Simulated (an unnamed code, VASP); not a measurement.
# Cross-check of CdCl2 between VASP and the unnamed code, part 2 of 2

Wanted: the spread between two codes on one cell, functional and k mesh.  The cell comes out of the VASP series on this material, whose earlier steps may have relaxed, scaled or displaced it; both programs get it as it stands.

VASP 6.6.1 and the unnamed code.

So far. Step 3 (VASP: band structure, PBEsol, spin-orbit coupling): The run ends at a pressure of -0.20 GPa, with forces up to 0.0022 eV/Å.

## 4. Comparison

Known differences besides the PAW data sets themselves: spin-orbit coupling enters by fully relativistic files in the unnamed code and inside the spheres in VASP; the data sets hold 34 valence electrons in the unnamed code (fully relativistic PAW (standard-fr) files) and 26 in VASP; the cutoff is 420 eV in the unnamed code and 400 eV in VASP; the unnamed code makes its cores anew for this functional, VASP keeps those of its PBE data sets. Total energies have different zeros and are not compared.

The two programs side by side:

| quantity | unnamed code | VASP | difference |
| --- | --- | --- | --- |
| pressure (GPa) | -0.21 | -0.20 | -0.01 |
| gap over the path points (eV) | 3.385 | 3.382 | +0.003 |

Levels at points of the path, from each program's valence-band top (eV; 8 filled, then empty):

| k (reciprocal lattice) | unnamed code | VASP |
| --- | --- | --- |
| 0.000 0.000 0.000 | -0.67 -0.67 -0.25 -0.25 -0.22 -0.22 -0.20 -0.20 3.38 3.38 5.92 5.92 8.68 8.68 | -0.65 -0.65 -0.24 -0.24 -0.21 -0.21 -0.20 -0.20 3.38 3.38 5.95 5.95 8.76 8.76 |
| 0.133 0.000 0.000 | -0.85 -0.85 -0.65 -0.65 -0.26 -0.26 -0.19 -0.19 3.98 3.98 6.49 6.49 8.09 8.09 | -0.85 -0.85 -0.65 -0.65 -0.26 -0.26 -0.19 -0.19 3.98 3.98 6.52 6.52 8.14 8.14 |
| 0.300 0.000 0.000 | -1.52 -1.52 -1.26 -1.26 -0.38 -0.38 -0.30 -0.30 4.93 4.93 7.10 7.10 8.56 8.56 | -1.52 -1.52 -1.26 -1.26 -0.38 -0.38 -0.30 -0.30 4.93 4.93 7.13 7.13 8.59 8.59 |
| 0.467 0.000 0.000 | -1.64 -1.64 -1.53 -1.53 -0.64 -0.64 -0.33 -0.33 4.95 4.95 7.22 7.22 9.25 9.25 | -1.64 -1.64 -1.53 -1.53 -0.64 -0.64 -0.33 -0.33 4.95 4.95 7.26 7.26 9.32 9.32 |
| 0.500 0.038 -0.038 | -1.71 -1.71 -1.60 -1.60 -0.60 -0.60 -0.38 -0.38 5.01 5.01 7.39 7.39 9.20 9.20 | -1.70 -1.70 -1.60 -1.60 -0.60 -0.60 -0.38 -0.38 5.02 5.02 7.44 7.44 9.26 9.26 |
| 0.500 0.102 -0.102 | -2.03 -2.03 -1.86 -1.86 -0.50 -0.50 -0.45 -0.45 5.26 5.26 8.15 8.15 8.99 8.99 | -2.03 -2.03 -1.86 -1.86 -0.50 -0.50 -0.45 -0.45 5.27 5.27 8.20 8.20 9.04 9.04 |
| 0.500 0.166 -0.166 | -2.17 -2.17 -1.90 -1.90 -0.48 -0.48 -0.36 -0.36 5.28 5.28 8.12 8.12 8.54 8.54 | -2.18 -2.18 -1.90 -1.90 -0.48 -0.48 -0.36 -0.36 5.29 5.29 8.18 8.18 8.60 8.60 |
| 0.768 0.500 0.232 | -2.00 -2.00 -1.44 -1.44 -0.47 -0.47 -0.32 -0.32 5.11 5.11 7.85 7.85 8.27 8.27 | -2.00 -2.00 -1.44 -1.44 -0.46 -0.46 -0.32 -0.32 5.12 5.12 7.89 7.89 8.32 8.32 |
| 0.665 0.500 0.335 | -1.41 -1.41 -0.87 -0.87 -0.70 -0.70 -0.25 -0.25 4.99 4.99 7.69 7.69 8.22 8.22 | -1.41 -1.41 -0.86 -0.86 -0.69 -0.69 -0.25 -0.25 4.99 4.99 7.71 7.71 8.26 8.26 |
| 0.562 0.500 0.438 | -0.98 -0.98 -0.91 -0.91 -0.32 -0.32 -0.13 -0.13 4.65 4.65 6.39 6.39 8.75 8.75 | -0.97 -0.97 -0.90 -0.90 -0.32 -0.32 -0.13 -0.13 4.65 4.65 6.41 6.41 8.81 8.81 |

At this near-relaxed geometry the largest component of a force difference is 49 meV/Å. Among the levels compared (up to four filled and three empty ones at each point), filled levels agree within 12 meV and empty ones within 77 meV. The unnamed code's pressure holds a Pulay correction of 0.02 GPa; VASP's holds none.

## 5. Further runs

The difference is large enough to ask for its cause, so further runs change the set-up of one program at a time, as the table lists.

| run | r.m.s. force difference (meV/Å) |
| --- | --- |
| as above | 23 |
| cores kept as stored, as VASP does, whose cores stay as stored | 22 |
| unnamed code's larger PAW set (cutoff 900 eV) | 22 |

Wall times of the further runs, in the table's order: the unnamed code 47 s and the unnamed code 2.8 min, on 2 threads of Arm Neoverse N1, shared host.

## 6. The unnamed code: single point, PBEsol, spin-orbit coupling

A single point gives forces, pressure and levels at one fixed geometry, so differences don't come from the geometry; what else differs is listed under the comparison.

The cell comes out of the VASP series on this material, whose earlier steps may have relaxed, scaled or displaced it; both programs get it as it stands.

Contents of input.yaml:

```yaml
crystal:
  lattice:
    - [1.925000042, 1.111399293, 5.82]
    - [-1.925000042, 1.111399293, 5.82]
    - [0.0, -2.222798585, 5.82]
  atoms:
    - { symbol: Cd, position: [0.0, 0.0, 0.0] }
    - { symbol: Cl, position: [0.2525217022, 0.2525217022, 0.2525217022] }
    - { symbol: Cl, position: [0.7474782978, 0.7474782978, 0.7474782978] }
hamiltonian:
  xc: pbesol
  pseudopotentials: { kind: paw_fr }
magnetization:
  noncollinear: true
  spin_orbit: true
kpoints:
  mp_grid: { grid: [8, 8, 8] }
scf:
  occupations: { method: gaussian, width: 0.02 }
  n_extra_bands: 8
output:
  forces: true
  stress: true
  eigenvalues: true
  write_density: true
  write_potential: true
  elf: true
  volumetric_format: npy
```

Run with:

```bash
> dft run input.yaml --threads 2 --pin off --max-ram 4608MiB --backend cpu --events-out ev --progress --plain --runs-dir out
```

Numbers of over 12 decimals in the logs are rounded to 6 here.

The program printed:

```text
[...]
Crystal: 3 atoms, lattice volume = 74.709 Å³
Basis set: ecut = 420 eV, 1465 PW (Γ), FFT grids on a1−a2, a2, −a2+a3, exchange–correlation on 54×90×54 points (8 copies of the dense FFT grid, shifted against one another)
Bands: 42, of which v1, the nominal top of the filled ones, is band 34 counted from 1 (33 counted from 0)
[...]
k-point 0: bands = [... 30 lower, 3.6298, 3.6298, 3.6486, 3.6486, 7.2364, 7.2364, 9.7726, 9.7726, ... 4 higher]
  k-point 1: bands = [... 30 lower, 3.5949, 3.5949, 3.6614, 3.6614, 7.7743, 7.7743, 10.2842, 10.2842, ... 4 higher]
  k-point 2: bands = [... 30 lower, 3.5315, 3.5315, 3.5786, 3.5786, 8.6172, 8.6172, 10.9088, 10.9088, ... 4 higher]
  k-point 64: bands = [... 30 lower, 3.7137, 3.7137, 3.7559, 3.7559, 8.3405, 8.3405, 9.8516, 9.8516, ... 4 higher]
[key lines of the parts left out:]
SCF converged after 8 iterations
Magnetization: |M| = 0.0000 μB,  M = (+0.0000, +0.0000, +0.0000) μB
Free energy (F): -10311.589640 eV
Fermi energy:    5.544266 eV
P = ⅓ Tr σ = -0.2116 GPa (-2.116 kbar)
```

The job ended after 44 s (2 threads of Arm Neoverse N1, shared host; peak memory 0.62 GiB; 86 s of CPU time).

The run ends at a pressure of -0.21 GPa, with forces up to 0.051 eV/Å.

## 7. VASP: single point, PBEsol, spin-orbit coupling

The same cell, functional, mesh and smearing now go to VASP, with its own data sets and cutoff.

Contents of INCAR:

```
SYSTEM = CdCl2
PREC = Accurate
ENCUT = 400
EDIFF = 1E-08
NELM = 100
ISMEAR = 0
SIGMA = 0.02
LREAL = .FALSE.
ALGO = Normal
GGA = PS
LNONCOLLINEAR = .TRUE.
MAGMOM = 0 0 0 0 0 0 0 0 0
NBANDS = 38
GGA_COMPAT = .FALSE.
LASPH = .TRUE.
LSORBIT = .TRUE.
LORBIT = 11
LWAVE = .FALSE.
LCHARG = .FALSE.
KPAR = 4
```

Contents of POSCAR:

```
CdCl2
1.0
    1.9250000420      1.1113992930      5.8200000000
   -1.9250000420      1.1113992930      5.8200000000
    0.0000000000     -2.2227985850      5.8200000000
Cd Cl
1 2
Direct
    0.0000000000      0.0000000000      0.0000000000
    0.2525217022      0.2525217022      0.2525217022
    0.7474782978      0.7474782978      0.7474782978
```

Contents of KPOINTS:

```
Automatic mesh
0
Gamma
8 8 8
0 0 0
```

Contents of KPOINTS_OPT:

```
points round the band edges
26
Reciprocal
  0.5000000000   0.5000000000   0.0000000000 1
  0.0000000000   0.0000000000   0.0000000000 1
  0.4975490138   0.5024509862  -0.0000000000 1
  0.5024509862   0.4975490138   0.0000000000 1
  0.4985849225   0.4985849225   0.0028301551 1
  0.5014150775   0.5014150775  -0.0028301551 1
  0.4925897458   0.4925897458  -0.0074102542 1
  0.5074102542   0.5074102542   0.0074102542 1
  0.4908088018   0.5091911982  -0.0000000000 1
  0.5091911982   0.4908088018   0.0000000000 1
  0.4946934593   0.4946934593   0.0106130815 1
  0.5053065407   0.5053065407  -0.0106130815 1
  0.4722115469   0.4722115469  -0.0277884531 1
  0.5277884531   0.5277884531   0.0277884531 1
 -0.0024509862   0.0024509862  -0.0000000000 1
  0.0024509862  -0.0024509862   0.0000000000 1
 -0.0014150775  -0.0014150775   0.0028301551 1
  0.0014150775   0.0014150775  -0.0028301551 1
 -0.0074102542  -0.0074102542  -0.0074102542 1
  0.0074102542   0.0074102542   0.0074102542 1
 -0.0091911982   0.0091911982  -0.0000000000 1
  0.0091911982  -0.0091911982   0.0000000000 1
 -0.0053065407  -0.0053065407   0.0106130815 1
  0.0053065407   0.0053065407  -0.0106130815 1
 -0.0277884531  -0.0277884531  -0.0277884531 1
  0.0277884531   0.0277884531   0.0277884531 1
```

PAW data sets: Cd and Cl (PBE family, release 64).

Run with:

```bash
> mpirun -np 4 vasp_ncl
```

The program printed:

```text
[banner, memory and clock lines left out]
running    4 mpi-ranks, on    1 nodes
[...]
[... a notice as in an earlier step ...]

 LDA part: xc-table for (Slater+PW92), standard interpolation
 POSCAR, INCAR and KPOINTS ok, starting setup
[...]
entering main loop
       N       E                     dE             d eps       ncg     rms          rms(c)
[... 13 cycles as in an earlier step ...]
DAV:  14    -0.844565885163E+01   -0.33100E-06   -0.31527E-07  5794   0.549E-03    0.177E-03
DAV:  15    -0.844565901353E+01   -0.16191E-06   -0.23954E-07  5168   0.306E-03    0.949E-04
DAV:  16    -0.844565903931E+01   -0.25775E-07   -0.17517E-08  5520   0.107E-03    0.507E-04
DAV:  17    -0.844565905477E+01   -0.15466E-07   -0.13279E-08  4330   0.816E-04    0.298E-04
DAV:  18    -0.844565905860E+01   -0.38262E-08   -0.24677E-09  3886   0.368E-04
   1 F= -.84456591E+01 E0= -.84456591E+01  d E =-.256084E-17  mag=     0.0000    -0.0000    -0.0000
 Start KPOINTS_OPT (optional k-point list driver)
k-point batch [1-26\26]
       N       E                     dE             ncg
DAV:   1     0.158269268239E+04   -0.85809E+04     1984
DAV:   2    -0.282826560482E+04   -0.44110E+04     2394
DAV:   3    -0.313433104439E+04   -0.30607E+03     2270
DAV:   4    -0.313795133090E+04   -0.36203E+01     2378
[...]
DAV:   8    -0.313801803968E+04   -0.15117E-05     2404
DAV:   9    -0.313801803973E+04   -0.50190E-07     2254
DAV:  10    -0.313801803973E+04   -0.41518E-09     1514
```

Parts of OUTCAR (step 7):

```text
  Total       -0.1905256     -0.1905256      0.1082866      0.0000000      0.0000000      0.0000000
  in kB       -4.0859108     -4.0859108      2.3222566      0.0000000      0.0000000      0.0000000
  external PRESSURE =      -1.9498550 kB  Pullay stress =       0.0000000 kB

 POSITION                                       TOTAL-FORCE (eV/Angst)
 -----------------------------------------------------------------------------------
      0.00000      0.00000      0.00000         0.000000     -0.000000     -0.000000
      0.00000      0.00000      4.40903         0.000000      0.000000      0.002245
      0.00000      0.00000     13.05097         0.000000     -0.000000     -0.002245
 -----------------------------------------------------------------------------------
    total drift:                               -0.000000     -0.000000      0.000000

  FREE ENERGIE OF THE ION-ELECTRON SYSTEM (eV)
  ---------------------------------------------------
  free  energy   TOTEN  =        -8.4456590586 eV

  energy  without entropy=       -8.4456590586  energy(sigma->0) =       -8.44565906

 magnetization (x)
# of ion       s       p       d       tot
------------------------------------------
    1        0.000   0.000  -0.000  -0.000
    2        0.000   0.000   0.000   0.000
    3        0.000   0.000   0.000   0.000
--------------------------------------------------
tot          0.000   0.000  -0.000  -0.000

 magnetization (y)
# of ion       s       p       d       tot
------------------------------------------
    1        0.000   0.000   0.000   0.000
    2        0.000   0.000   0.000   0.000
    3        0.000   0.000   0.000   0.000
--------------------------------------------------
tot          0.000   0.000   0.000   0.000

[... 3 parts as in an earlier step ...]

[... 1 further part left out ...]
[key lines of the parts left out:]
E-fermi :  -0.2295
```

The run ends at a pressure of -0.19 GPa, with forces up to 0.0022 eV/Å.

## 8. Side by side

Both answers:

| quantity | unnamed code | VASP | difference |
| --- | --- | --- | --- |
| pressure (GPa) | -0.21 | -0.19 | -0.02 |
| gap on the k mesh (eV) | 3.384 | 3.382 | +0.003 |

At this near-relaxed geometry the largest component of a force difference is 49 meV/Å. The unnamed code's pressure holds a Pulay correction of 0.02 GPa; VASP's holds none.

## 9. Looking for the cause

The difference is large enough to ask for its cause, so further runs change the set-up of one program at a time, as the table lists.

| run | r.m.s. force difference (meV/Å) |
| --- | --- |
| as above | 23 |
| cores kept as stored, as VASP does, whose cores stay as stored | 22 |
| unnamed code's larger PAW set (cutoff 900 eV) | 22 |
| norm-conserving potentials (cutoff 1388 eV) | 19 |

Wall times of the further runs, in the table's order: the unnamed code 43 s, the unnamed code 2.5 min and the unnamed code 1.9 min, on 2 threads of Arm Neoverse N1, shared host.

## 10. Results

```
r.m.s. force difference (band structure, PBEsol, spin-orbit coupling) : 23 meV/Å
r.m.s. force difference (single point, PBEsol, spin-orbit coupling)   : 23 meV/Å
```

What this shows: The r.m.s. force difference is 23 meV/Å (band structure, PBEsol, spin-orbit coupling), beyond the 12 meV/Å picked in this series as the mark of a large difference. For band structure, PBEsol, spin-orbit coupling: no further run halves the r.m.s. force difference; only the unnamed code's side was varied. For single point, PBEsol, spin-orbit coupling: no further run halves the r.m.s. force difference; only the unnamed code's side was varied, and the unnamed code's runs with other potentials lie closer to each other than to VASP, which for this quantity points to VASP's side; this was not tested here. 12 further runs on this material are not shown. Differences of this kind measure data sets and numerical settings, not the functional's error against experiment.

[Lines on the potential files, build, host, timing and source positions are cut from VASP's logs without a mark.]

[Logs are printed without paths, hosts, clocks, repeated set-up lines and the standing remarks that a program may print on its own settings, such as how far it seeks lower states.]

[Hosts, paths, dates, database ids (printed as entryN), source tags and the programs' standing remarks are cut or masked in the printed files.]
